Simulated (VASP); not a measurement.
# CdBr2 (P6_3mc) in VASP: single point with PBEsol+D3(BJ)

Aim: the single point of CdBr2 with PBEsol+D3(BJ).

All numbers are computed with VASP 6.6.1; they aren't measurements. Logs are shortened: lines on timing, memory, paths and dates and some standing lists are left out, and cuts for length are marked.

## Step 1: The structure

The structure is hexagonal, space group P6_3mc (No. 186). The conventional cell has a = 3.985 Å, b = 3.985 Å, c = 12.561 Å, α = 90.00°, β = 90.00°, γ = 120.00°. Cd (site symmetry 3m) is surrounded by 6 Br at 2.79 Å. Around Br (site symmetry 3m) lie 3 Cd at 2.79 Å. Br (site symmetry 3m) is surrounded by 3 Cd at 2.79 Å.

## Step 2: Single point, PBEsol+D3(BJ)

File INCAR:

```
PREC = Accurate ; ENCUT = 520
EDIFF = 1E-7 ; ISMEAR = 0
SIGMA = 0.01 ; LREAL = F
LASPH = T ; NELM = 80
ALGO = Normal ; ISIF = 2
LWAVE = F ; LCHARG = T
GGA = PS ; IVDW = 12
LELF = T ; LVHAR = T
NBANDS = 35
```

File KPOINTS:

```
Automatic mesh
0
Gamma
  3 3 1
```

File POSCAR:

```
CdBr2
1.0
    3.9850000000      0.0000000000      0.0000000000
   -1.9925000000      3.4511110000      0.0000000000
    0.0000000000      0.0000000000     12.5610000000
Cd Br
2 4
Direct
    0.3333333333      0.6666666667      0.3750000000
    0.6666666667      0.3333333333      0.8750000000
    0.3333333333      0.6666666667      0.0000000000
    0.6666666667      0.3333333333      0.5000000000
    0.0000000000      0.0000000000      0.2500000000
    0.0000000000      0.0000000000      0.7500000000
```

Potentials or basis: VASP PAW PBE potentials, release 64 (Cd, Br).

Run with:

```console
$ cat potpaw_PBE.64/Cd/POTCAR potpaw_PBE.64/Br/POTCAR > POTCAR
$ mpirun -np 1 vasp_std > vasp.out
```

OUTCAR:

```text
PREC = Accurate
   ENCUT = 520
   EDIFF = 1E-7
   ISMEAR = 0
   LREAL = F
   LASPH = T
   NELM = 80
   ISIF = 2
   GGA = PS
   IVDW = 12
 IVDW          = 12

 ion  position               nearest neighbor table
   1  0.333  0.667  0.375-   4 2.79   5 2.79   5 2.79   4 2.79   5 2.79   4 2.79
   2  0.667  0.333  0.875-   3 2.79   6 2.79   6 2.79   3 2.79   6 2.79   3 2.79
   3  0.333  0.667  0.000-   2 2.79   2 2.79   2 2.79
   4  0.667  0.333  0.500-   1 2.79   1 2.79   1 2.79
   5  0.000  0.000  0.250-   1 2.79   1 2.79   1 2.79
   6  0.000  0.000  0.750-   2 2.79   2 2.79   2 2.79

  LATTYP: Found a hexagonal cell.
 ALAT       =     3.9850000000
 C/A-ratio  =     3.1520702635

  Lattice vectors:

 A1 = (   3.9850000000,   0.0000000000,   0.0000000000)
 A2 = (  -1.9925000000,   3.4511110000,   0.0000000000)
 A3 = (   0.0000000000,   0.0000000000,  12.5610000000)

Analysis of symmetry for initial positions (statically):
=====================================================================
 Subroutine PRICEL returns:
 Original cell was already a primitive cell.

 Routine SETGRP: Setting up the symmetry group for a
 hexagonal supercell.

 Subroutine GETGRP returns: Found 12 space group operations
 (whereof  6 operations were pure point group operations)
 out of a pool of 24 trial point group operations.

The static configuration has the point symmetry C_3v.
 The point group associated with its full space group is C_6v.

Analysis of symmetry for dynamics (positions and initial velocities):
=====================================================================
 Subroutine PRICEL returns:
 Original cell was already a primitive cell.

 Routine SETGRP: Setting up the symmetry group for a
 hexagonal supercell.

 Subroutine GETGRP returns: Found 12 space group operations
 (whereof  6 operations were pure point group operations)
 out of a pool of 24 trial point group operations.

The dynamic configuration has the point symmetry C_3v.
 The point group associated with its full space group is C_6v.

 Subroutine INISYM returns: Found 12 space group operations
 (whereof  6 operations are pure point group operations),
 and found     1 'primitive' translations

----------------------------------------------------------------------------------------

                                     Primitive cell

  volume of cell :     172.7474

  direct lattice vectors                    reciprocal lattice vectors
     3.985000000  0.000000000  0.000000000     0.250941029  0.144880880  0.000000000
    -1.992500000  3.451111000  0.000000000     0.000000000  0.289761761  0.000000000
     0.000000000  0.000000000 12.561000000     0.000000000  0.000000000  0.079611496

  length of vectors
     3.985000000  3.984999797 12.561000000     0.289761746  0.289761761  0.079611496

  position of ions in fractional coordinates (direct lattice)
     0.333333333  0.666666667  0.375000000
     0.666666667  0.333333333  0.875000000
     0.333333333  0.666666667  0.000000000
     0.666666667  0.333333333  0.500000000
     0.000000000  0.000000000  0.250000000
     0.000000000  0.000000000  0.750000000

  ion indices of the primitive-cell ions
   primitive index   ion index
                 1           1
                 2           2
                 3           3
                 4           4
                 5           5
                 6           6

----------------------------------------------------------------------------------------

 KPOINTS: Automatic mesh

Automatic generation of k-mesh.
 Grid dimensions read from file:
 generate k-points for:    3    3    1

 Generating k-lattice:

  Cartesian coordinates                     Fractional coordinates (reciprocal lattice)
     0.083647010  0.048293627  0.000000000     0.333333333  0.000000000  0.000000000
     0.000000000  0.096587254  0.000000000     0.000000000  0.333333333  0.000000000
     0.000000000  0.000000000  0.079611496     0.000000000  0.000000000  1.000000000

  Length of vectors
     0.096587249  0.096587254  0.079611496

  Shift w.r.t. Gamma in fractional coordinates (k-lattice)
     0.000000000  0.000000000  0.000000000

 Subroutine IBZKPT returns following result:
 ===========================================

 Found      3 irreducible k-points:

 Following reciprocal coordinates:
            Coordinates               Weight
  0.000000  0.000000  0.000000      1.000000
  0.333333  0.000000  0.000000      6.000000
  0.333333  0.333333  0.000000      2.000000
   k-points           NKPTS =      3   k-points in BZ     NKDIM =      3   number of bands    NBANDS=     35
   number of dos      NEDOS =    301   number of ions     NIONS =      6
   total plane-waves  NPLWV =  86400
   dimension x,y,z NGX =    30 NGY =   30 NGZ =   96
   dimension x,y,z NGXF=    60 NGYF=   60 NGZF=  192
   ions per type =               2   4
   NGX,Y,Z   is equivalent  to a cutoff of  12.52, 12.52, 12.71 a.u.
   NGXF,Y,Z  is equivalent  to a cutoff of  25.03, 25.03, 25.41 a.u.
 SYSTEM =  unknown system
   PREC   = accura    normal or accurate (medium, high low for compatibility)
   ISTART =      0    job   : 0-new  1-cont  2-samecut
   ICHARG =      2    charge: 1-file 2-atom 10-const
   ISPIN  =      1    spin polarized calculation?
   LNONCOLLINEAR =      F non collinear calculations
   LSORBIT =      F    spin-orbit coupling
   LASPH  =      T    aspherical Exc in radial PAW
   ENCUT  =  520.0 eV  38.22 Ry    6.18 a.u.   7.41  7.41 23.36*2*pi/ulx,y,z
   NELM   =     80;   NELMIN=  2; NELMDL= -5     # of ELM steps
   EDIFF  = 0.1E-06   stopping-criterion for ELM
   LREAL  =      F    real-space projection
   EDIFFG = 0.1E-05   stopping-criterion for IOM
   NSW    =      0    number of steps for IOM
   IBRION =     -1    ionic relax: 0-MD 1-quasi-New 2-CG
   NFREE  =      0    steps in history (QN), initial steepest desc. (CG)
   ISIF   =      2    stress and relaxation
   ISYM   =      2    0-nonsym 1-usesym 2-fastsym
   POTIM  = 0.5000    time-step for ionic-motion
   TEBEG  =    0.0;   TEEND  =   0.0 temperature during run
   PSTRESS=    0.0 pullay stress
   NELECT =      52.0000    total number of electrons
   NUPDOWN=      -1.0000    fix difference up-down
   EMIN   =  10.00;   EMAX   =-10.00  energy-range for DOS
   EFERMI =   0.00;   METHOD = LEGACY
   ISMEAR =     0;   SIGMA  =   0.01  broadening in eV -4-tet -1-fermi 0-gaus
   EFERMI_NEDOS =   21; number of points for ismear=-14 and -15
   IALGO  =     38    algorithm
   IMIX   =      4    mixing-type and parameters
     AMIX     =   0.40;   BMIX     =  1.00
     AMIX_MAG =   1.60;   BMIX_MAG =  1.00
  volume/ion in A,a.u.               =      28.79       194.29
  Fermi-wavevector in a.u.,A,eV,Ry     =   1.097165  2.073342 16.378313  1.203772
  Thomas-Fermi vector in A             =   2.233521
   LORBIT       =      0    0 simple, 1 ext, 2 COOP (PROOUT), +10 PAW based schemes
   GGA     = PS    functional components
   LHFCALC =     F    Hartree Fock is set to
   AEXX    =    0.0000 exact exchange contribution
   IVDW    =    12    specifies the selected vdW correction
   LEPSILON=     F    determine dielectric tensor
   LRPA    =     F    only Hartree local field effects (RPA)
 non-spin polarized calculation
 Gauss-broadening in eV      SIGMA  =   0.01
  energy-cutoff  :      520.00
  volume of cell :      172.75
 maximum number of plane-waves:      4721
 NGX is ok and might be reduce to    30
   NGX = 15   NGY = 15   NGZ = 47

 number of electron      52.0000005 magnetization

 Free energy of the ion-electron system (eV)
  ---------------------------------------------------
  ext. energy  EPLUGINS =         0.00000000
  ---------------------------------------------------
  free energy    TOTEN  =       -14.70238846 eV

  energy without entropy =      -14.70238846  energy(sigma->0) =      -14.70238846

 E-fermi :  -0.1626     XC(G=0):  -8.9187

 val. band max:       -0.2535692178   @ k =   0.0000   0.0000   0.0000
 cond. band min:       2.4397250395   @ k =   0.0000   0.0000   0.0000
 fundamental gap:      2.6932942573
 Fermi energy:        -0.1625659098

 k-point     1 :       0.0000    0.0000    0.0000
  band No.  band energies     occupation
      1     -14.0742      2.00000
      2     -13.9139      2.00000
      3     -13.6461      2.00000
      4     -13.4539      2.00000
      5      -7.2184      2.00000
      6      -7.2184      2.00000
[... 27 lines left out ...]
     34       7.8144      0.00000
     35       9.4021      0.00000

 k-point     2 :       0.3333    0.0000    0.0000
  band No.  band energies     occupation
      1     -13.7119      2.00000
      2     -13.6097      2.00000
      3     -13.5404      2.00000
      4     -13.4341      2.00000
      5      -7.1525      2.00000
      6      -7.1492      2.00000
[... 27 lines left out ...]
     34       8.1363      0.00000
     35       8.5960      0.00000

 k-point     3 :       0.3333    0.3333    0.0000
  band No.  band energies     occupation
      1     -13.4687      2.00000
      2     -13.4687      2.00000
      3     -13.4663      2.00000
      4     -13.4653      2.00000
      5      -7.0304      2.00000
      6      -7.0229      2.00000
[... 27 lines left out ...]
     34       8.6559      0.00000
     35       8.7815      0.00000

------------------------ aborting loop because EDIFF is reached ----------------------------------------

 Edisp (eV)   -1.44165

 E8    (eV) :    -0.9132

  FORCE on cell =-STRESS in cart. coord.  units (eV):
  Direction    XX          YY          ZZ          XY          YZ          ZX
  --------------------------------------------------------------------------------------
  -------------------------------------------------------------------------------------
  Total      -1.11361    -1.11361    -1.69584     0.00000     0.00000    -0.00000
  in kB     -10.32842   -10.32841   -15.72839     0.00000     0.00000    -0.00000
  external pressure =      -12.13 kB  Pullay stress =        0.00 kB

 VOLUME and BASIS-vectors are now :
 -----------------------------------------------------------------------------
  energy-cutoff  :      520.00
  volume of cell :      172.75
      direct lattice vectors                 reciprocal lattice vectors
     3.985000000  0.000000000  0.000000000     0.250941029  0.144880880  0.000000000
    -1.992500000  3.451111000  0.000000000     0.000000000  0.289761761  0.000000000
     0.000000000  0.000000000 12.561000000     0.000000000  0.000000000  0.079611496

 POSITION                                       TOTAL-FORCE (eV/Angst)
 -----------------------------------------------------------------------------------
     -0.00000      2.30074      4.71037         0.000000     -0.000000     -0.001542
      1.99250      1.15037     10.99087        -0.000000      0.000000     -0.001542
     -0.00000      2.30074      0.00000        -0.000000      0.000000     -0.127839
      1.99250      1.15037      6.28050         0.000000     -0.000000     -0.127839
      0.00000      0.00000      3.14025        -0.000000     -0.000000      0.129382
      0.00000      0.00000      9.42075         0.000000      0.000000      0.129382
 -----------------------------------------------------------------------------------
    total drift:                                0.000000     -0.000000      0.000020

  FREE ENERGIE OF THE ION-ELECTRON SYSTEM (eV)
  ---------------------------------------------------
  free  energy   TOTEN  =       -16.1440390942 eV

  energy  without entropy=      -16.1440390942  energy(sigma->0) =      -16.14403909
```

Run time: 33 s. Hardware: 1 thread of AMD EPYC 7R13 (Zen 3), shared host; peak memory 0.24 GiB.

Results:

```yaml
Free_energy: -16.1440 eV
Pressure: -1.2 GPa
Largest_force: 0.129 eV/Å
Band_gap_on_the_k_mesh: 2.69 eV, direct
Dispersion_energy_per_atom: -0.240 eV
```

Forces in eV/Å, atoms in the order of the input:
```
Cd   0.000  0.000 -0.002
Cd   0.000  0.000 -0.002
Br   0.000  0.000 -0.128
Br   0.000  0.000 -0.128
Br   0.000  0.000  0.129
Br   0.000  0.000  0.129
```

Stress tensor (GPa, compression positive):
```
-1.03  0.00  0.00
 0.00 -1.03  0.00
 0.00  0.00 -1.57
```

Caveat: the k mesh is coarse (spacing up to 0.61 Å⁻¹), so the values aren't converged; the PAW data sets were made with another functional, which shifts forces and pressure a little; the cell's inner coordinates are idealised or old, which leaves forces on the atoms. A hybrid or GW would open this gap; PBEsol tends to underestimate it.
